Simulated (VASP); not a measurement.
# CsK2TlF6 (Fm-3m) in VASP: single point with r2SCAN

Aim: the single point of CsK2TlF6 with r2SCAN.

All numbers are computed with VASP 6.6.1; they aren't measurements. Logs are shortened: lines on timing, memory, paths and dates and some standing lists are left out, and cuts for length are marked.

## Step 1: The cell of the first run

The structure is cubic, space group Fm-3m (No. 225). Conventional cell: a = 9.922 Å, b = 9.922 Å, c = 9.922 Å, α = 90.00°, β = 90.00°, γ = 90.00°. K (site symmetry -43m) has 12 F at 3.52 Å and 4 Cs at 4.30 Å and 4 Tl at 4.30 Å within 4.6 Å. Cs (site symmetry m-3m) has 6 F at 2.77 Å within 3.6 Å. Tl (site symmetry m-3m) has 6 F at 2.19 Å within 2.9 Å. Within 2.9 Å of F (site symmetry 4mm) lie 1 Tl at 2.19 Å and 1 Cs at 2.77 Å.

## Step 2: Single point, r2SCAN

POSCAR

```
CsK2TlF6
1.0
    0.0000000000      4.9612300000      4.9612300000
    4.9612300000      0.0000000000      4.9612300000
    4.9612300000      4.9612300000      0.0000000000
K Cs Tl F
2 1 1 6
Direct
    0.7500000000      0.7500000000      0.7500000000
    0.2500000000      0.2500000000      0.2500000000
    0.5000000000      0.5000000000      0.5000000000
    0.0000000000      0.0000000000      0.0000000000
    0.7789300000      0.2210700000      0.2210700000
    0.2210700000      0.2210700000      0.7789300000
    0.2210700000      0.7789300000      0.7789300000
    0.2210700000      0.7789300000      0.2210700000
    0.7789300000      0.2210700000      0.7789300000
    0.7789300000      0.7789300000      0.2210700000
```

INCAR.step1

```
SYSTEM = CsK2TlF6
PREC     = Accurate       ! precision mode
ENCUT    = 520            ! plane-wave cutoff, eV
ISMEAR   = 0              ! smearing method
SIGMA    = 0.01           ! smearing width, eV
LREAL    = .FALSE.        ! projectors in reciprocal space
LASPH    = .TRUE.         ! aspherical terms in the spheres
NELM     = 80             ! most SCF steps
NBANDS   = 52             ! bands
GGA      = PE             ! functional
ALGO     = Normal         ! electronic algorithm
EDIFF    = 1E-4           ! SCF threshold, eV
LWAVE    = .TRUE.         ! write WAVECAR
LCHARG   = .FALSE.        ! write CHGCAR
```

INCAR.step2

```
SYSTEM = CsK2TlF6
PREC     = Accurate       ! precision mode
ENCUT    = 520            ! plane-wave cutoff, eV
EDIFF    = 1E-7           ! SCF threshold, eV
ISMEAR   = 0              ! smearing method
SIGMA    = 0.01           ! smearing width, eV
LREAL    = .FALSE.        ! projectors in reciprocal space
LASPH    = .TRUE.         ! aspherical terms in the spheres
NELM     = 80             ! most SCF steps
ALGO     = Normal         ! electronic algorithm
ISIF     = 2              ! what is computed and relaxed
LWAVE    = .FALSE.        ! write WAVECAR
LCHARG   = .TRUE.         ! write CHGCAR
METAGGA  = R2SCAN         ! meta-GGA
LMIXTAU  = .TRUE.       
LELF     = .TRUE.         ! ELF
LVHAR    = .TRUE.       
NBANDS   = 52             ! bands
ISTART   = 1
```

KPOINTS

```
regular mesh
0
G
  3 3 3
  0 0 0
```

Potentials or basis: VASP PAW PBE potentials, release 64 (K_sv, Cs_sv, Tl_d, F).

Launch:

```sh
cat potpaw_PBE.64/K_sv/POTCAR potpaw_PBE.64/Cs_sv/POTCAR potpaw_PBE.64/Tl_d/POTCAR potpaw_PBE.64/F/POTCAR > POTCAR
cp INCAR.step1 INCAR
mpirun -np 1 vasp_std > vasp.out
cp INCAR.step2 INCAR
mpirun -np 1 vasp_std > vasp.out
```

OUTCAR:

```text
SYSTEM = CsK2TlF6
   PREC = Accurate
   ENCUT = 520
   EDIFF = 1E-7
   ISMEAR = 0
   LREAL = .FALSE.
   LASPH = .TRUE.
   NELM = 80
   ISIF = 2
   METAGGA = R2SCAN
   ISTART = 1

 ion  position               nearest neighbor table
   1  0.750  0.750  0.750-
   2  0.250  0.250  0.250-
   3  0.500  0.500  0.500-
   4  0.000  0.000  0.000-   5 2.19   6 2.19   7 2.19   8 2.19   9 2.19  10 2.19
   5  0.779  0.221  0.221-   4 2.19
   6  0.221  0.221  0.779-   4 2.19
   7  0.221  0.779  0.779-   4 2.19
   8  0.221  0.779  0.221-   4 2.19
   9  0.779  0.221  0.779-   4 2.19
  10  0.779  0.779  0.221-   4 2.19

  LATTYP: Found a face centered cubic cell.
 ALAT       =     9.9224600000

  Lattice vectors:

 A1 = (   0.0000000000,   4.9612300000,   4.9612300000)
 A2 = (   4.9612300000,   0.0000000000,   4.9612300000)
 A3 = (   4.9612300000,   4.9612300000,   0.0000000000)

Analysis of symmetry for initial positions (statically):
=====================================================================
 Subroutine PRICEL returns:
 Original cell was already a primitive cell.

 Routine SETGRP: Setting up the symmetry group for a
 face centered cubic supercell.

 Subroutine GETGRP returns: Found 48 space group operations
 (whereof 48 operations were pure point group operations)
 out of a pool of 48 trial point group operations.

The static configuration has the point symmetry O_h .

Analysis of symmetry for dynamics (positions and initial velocities):
=====================================================================
 Subroutine PRICEL returns:
 Original cell was already a primitive cell.

 Routine SETGRP: Setting up the symmetry group for a
 face centered cubic supercell.

 Subroutine GETGRP returns: Found 48 space group operations
 (whereof 48 operations were pure point group operations)
 out of a pool of 48 trial point group operations.

The dynamic configuration has the point symmetry O_h .

 Subroutine INISYM returns: Found 48 space group operations
 (whereof 48 operations are pure point group operations),
 and found     1 'primitive' translations

----------------------------------------------------------------------------------------

                                     Primitive cell

  volume of cell :     244.2295

  direct lattice vectors                    reciprocal lattice vectors
     0.000000000  4.961230000  4.961230000    -0.100781459  0.100781459  0.100781459
     4.961230000  0.000000000  4.961230000     0.100781459 -0.100781459  0.100781459
     4.961230000  4.961230000  0.000000000     0.100781459  0.100781459 -0.100781459

  length of vectors
     7.016238752  7.016238752  7.016238752     0.174558608  0.174558608  0.174558608

  position of ions in fractional coordinates (direct lattice)
     0.750000000  0.750000000  0.750000000
     0.250000000  0.250000000  0.250000000
     0.500000000  0.500000000  0.500000000
     0.000000000  0.000000000  0.000000000
     0.778930000  0.221070000  0.221070000
     0.221070000  0.221070000  0.778930000
     0.221070000  0.778930000  0.778930000
     0.221070000  0.778930000  0.221070000
     0.778930000  0.221070000  0.778930000
     0.778930000  0.778930000  0.221070000

  ion indices of the primitive-cell ions
   primitive index   ion index
                 1           1
                 2           2
                 3           3
                 4           4
                 5           5
                 6           6
                 7           7
                 8           8
                 9           9
                10          10

----------------------------------------------------------------------------------------

 KPOINTS: regular mesh

Automatic generation of k-mesh.
 Grid dimensions read from file:
 generate k-points for:    3    3    3

 Generating k-lattice:

  Cartesian coordinates                     Fractional coordinates (reciprocal lattice)
    -0.033593820  0.033593820  0.033593820     0.333333333  0.000000000  0.000000000
     0.033593820 -0.033593820  0.033593820     0.000000000  0.333333333  0.000000000
     0.033593820  0.033593820 -0.033593820     0.000000000  0.000000000  0.333333333

  Length of vectors
     0.058186203  0.058186203  0.058186203

  Shift w.r.t. Gamma in fractional coordinates (k-lattice)
     0.000000000  0.000000000  0.000000000

 Subroutine IBZKPT returns following result:
 ===========================================

 Found      4 irreducible k-points:

 Following reciprocal coordinates:
            Coordinates               Weight
  0.000000  0.000000  0.000000      1.000000
  0.333333  0.000000  0.000000      8.000000
  0.333333  0.333333  0.000000      6.000000
 -0.333333  0.333333  0.000000     12.000000
   k-points           NKPTS =      4   k-points in BZ     NKDIM =      4   number of bands    NBANDS=     52
   number of dos      NEDOS =    301   number of ions     NIONS =     10
   total plane-waves  NPLWV = 157464
   dimension x,y,z NGX =    54 NGY =   54 NGZ =   54
   dimension x,y,z NGXF=   108 NGYF=  108 NGZF=  108
   ions per type =               2   1   1   6
   NGX,Y,Z   is equivalent  to a cutoff of  12.80, 12.80, 12.80 a.u.
   NGXF,Y,Z  is equivalent  to a cutoff of  25.59, 25.59, 25.59 a.u.
 SYSTEM =  CsK2TlF6
   PREC   = accura    normal or accurate (medium, high low for compatibility)
   ISTART =      1    job   : 0-new  1-cont  2-samecut
   ICHARG =      0    charge: 1-file 2-atom 10-const
   ISPIN  =      1    spin polarized calculation?
   LNONCOLLINEAR =      F non collinear calculations
   LSORBIT =      F    spin-orbit coupling
   LASPH  =      T    aspherical Exc in radial PAW
   ENCUT  =  520.0 eV  38.22 Ry    6.18 a.u.  13.05 13.05 13.05*2*pi/ulx,y,z
   NELM   =     80;   NELMIN=  2; NELMDL=  0     # of ELM steps
   EDIFF  = 0.1E-06   stopping-criterion for ELM
   LREAL  =      F    real-space projection
   EDIFFG = 0.1E-05   stopping-criterion for IOM
   NSW    =      0    number of steps for IOM
   IBRION =     -1    ionic relax: 0-MD 1-quasi-New 2-CG
   NFREE  =      0    steps in history (QN), initial steepest desc. (CG)
   ISIF   =      2    stress and relaxation
   ISYM   =      2    0-nonsym 1-usesym 2-fastsym
   POTIM  = 0.5000    time-step for ionic-motion
   TEBEG  =    0.0;   TEEND  =   0.0 temperature during run
   PSTRESS=    0.0 pullay stress
   NELECT =      82.0000    total number of electrons
   NUPDOWN=      -1.0000    fix difference up-down
   EMIN   =  10.00;   EMAX   =-10.00  energy-range for DOS
   EFERMI =   0.00;   METHOD = LEGACY
   ISMEAR =     0;   SIGMA  =   0.01  broadening in eV -4-tet -1-fermi 0-gaus
   EFERMI_NEDOS =   21; number of points for ismear=-14 and -15
   IALGO  =     38    algorithm
   IMIX   =      4    mixing-type and parameters
     AMIX     =   0.40;   BMIX     =  1.00
     AMIX_MAG =   1.60;   BMIX_MAG =  1.00
  volume/ion in A,a.u.               =      24.42       164.81
  Fermi-wavevector in a.u.,A,eV,Ry     =   1.137837  2.150200 17.615099  1.294673
  Thomas-Fermi vector in A             =   2.274542
   LORBIT       =      0    0 simple, 1 ext, 2 COOP (PROOUT), +10 PAW based schemes
   METAGGA = R2SCAN    functional components
   LHFCALC =     F    Hartree Fock is set to
   AEXX    =    0.0000 exact exchange contribution
   IVDW    =     0    specifies the selected vdW correction
   LEPSILON=     F    determine dielectric tensor
   LRPA    =     F    only Hartree local field effects (RPA)
 non-spin polarized calculation
 Gauss-broadening in eV      SIGMA  =   0.01
  energy-cutoff  :      520.00
  volume of cell :      244.23
 maximum number of plane-waves:      6615
 NGX is ok and might be reduce to    54
   NGX = 27   NGY = 27   NGZ = 27

 number of electron      81.9999985 magnetization

 Free energy of the ion-electron system (eV)
  ---------------------------------------------------
  ext. energy  EPLUGINS =         0.00000000
  ---------------------------------------------------
  free energy    TOTEN  =      -133.65886177 eV

  energy without entropy =     -133.65886177  energy(sigma->0) =     -133.65886177

 E-fermi :  -2.6841     XC(G=0):  -7.8460

 val. band max:       -2.8013897188   @ k =  -0.3333   0.3333   0.0000
 cond. band min:       1.2782871672   @ k =   0.0000   0.0000   0.0000
 fundamental gap:      4.0796768860
 Fermi energy:        -2.6840627003

 k-point     1 :       0.0000    0.0000    0.0000
  band No.  band energies     occupation
      1     -32.0142      2.00000
      2     -32.0126      2.00000
      3     -23.9469      2.00000
      4     -23.7200      2.00000
      5     -23.7200      2.00000
      6     -23.6964      2.00000
[... 44 lines left out ...]
     51       6.2923      0.00000
     52       6.7232      0.00000

 k-point     2 :       0.3333    0.0000    0.0000
  band No.  band energies     occupation
      1     -32.0138      2.00000
      2     -32.0130      2.00000
      3     -23.9122      2.00000
      4     -23.7362      2.00000
      5     -23.7265      2.00000
      6     -23.7265      2.00000
[... 44 lines left out ...]
     51       6.5071      0.00000
     52       7.6270      0.00000

 k-point     3 :       0.3333    0.3333    0.0000
  band No.  band energies     occupation
      1     -32.0137      2.00000
      2     -32.0130      2.00000
      3     -23.9091      2.00000
      4     -23.7585      2.00000
      5     -23.7196      2.00000
      6     -23.6992      2.00000
[... 44 lines left out ...]
     51       6.6099      0.00000
     52       7.6613      0.00000

 k-point     4 :      -0.3333    0.3333    0.0000
  band No.  band energies     occupation
      1     -32.0134      2.00000
      2     -32.0134      2.00000
      3     -23.8927      2.00000
      4     -23.7722      2.00000
      5     -23.7266      2.00000
      6     -23.7045      2.00000
[... 44 lines left out ...]
     51       7.0736      0.00000
     52       7.1806      0.00000

------------------------ aborting loop because EDIFF is reached ----------------------------------------

  FORCE on cell =-STRESS in cart. coord.  units (eV):
  Direction    XX          YY          ZZ          XY          YZ          ZX
  --------------------------------------------------------------------------------------
  -------------------------------------------------------------------------------------
  Total       -2.3704580     -2.3704580     -2.3704580      0.0000000      0.0000000     -0.0000000
  in kB      -15.5505144    -15.5505144    -15.5505144      0.0000000      0.0000000     -0.0000000
  external PRESSURE =     -15.5505144 kB  Pullay stress =       0.0000000 kB

 VOLUME and BASIS-vectors are now :
 -----------------------------------------------------------------------------
  energy-cutoff  :      520.00
  volume of cell :      244.23
      direct lattice vectors                 reciprocal lattice vectors
     0.000000000  4.961230000  4.961230000    -0.100781459  0.100781459  0.100781459
     4.961230000  0.000000000  4.961230000     0.100781459 -0.100781459  0.100781459
     4.961230000  4.961230000  0.000000000     0.100781459  0.100781459 -0.100781459

 POSITION                                       TOTAL-FORCE (eV/Angst)
 -----------------------------------------------------------------------------------
      7.44184      7.44184      7.44184         0.000000     -0.000000     -0.000000
      2.48061      2.48061      2.48061         0.000000     -0.000000      0.000000
      4.96123      4.96123      4.96123         0.000000     -0.000000      0.000000
      0.00000      0.00000      0.00000         0.000000     -0.000000     -0.000000
      2.19356      4.96123      4.96123        -0.296068     -0.000000      0.000000
      4.96123      4.96123      2.19356         0.000000     -0.000000     -0.296068
      7.72890      4.96123      4.96123         0.296068     -0.000000      0.000000
      4.96123      2.19356      4.96123         0.000000     -0.296068      0.000000
      4.96123      7.72890      4.96123         0.000000      0.296068      0.000000
      4.96123      4.96123      7.72890         0.000000     -0.000000      0.296068
 -----------------------------------------------------------------------------------
    total drift:                                0.000000      0.000000      0.000000

  FREE ENERGIE OF THE ION-ELECTRON SYSTEM (eV)
  ---------------------------------------------------
  free  energy   TOTEN  =      -133.6588617713 eV

  energy  without entropy=     -133.6588617713  energy(sigma->0) =     -133.65886177
```

Wall time 3.1 min (1 thread of Intel Xeon Platinum 8488C (Sapphire Rapids), shared host); peak memory 0.47 GiB.

What came out:

```
Free energy            : -133.6589 eV
Pressure               : -1.6 GPa
Largest force          : 0.296 eV/Å
Band gap on the k mesh : 4.08 eV (least direct gap 4.58 eV)
```

Forces in eV/Å, atoms in the order of the input:
```
K    0.000  0.000  0.000
K    0.000  0.000  0.000
Cs   0.000  0.000  0.000
Tl   0.000  0.000  0.000
F   -0.296  0.000  0.000
F    0.000  0.000 -0.296
F    0.296  0.000  0.000
F    0.000 -0.296  0.000
F    0.000  0.296  0.000
F    0.000  0.000  0.296
```

Caveat: the PAW data sets were made with another functional, which shifts forces and pressure a little; spin-orbit coupling is left out, which moves the levels of the heavy elements; an odd mesh through Γ misses points on the zone boundary, where band edges can lie.
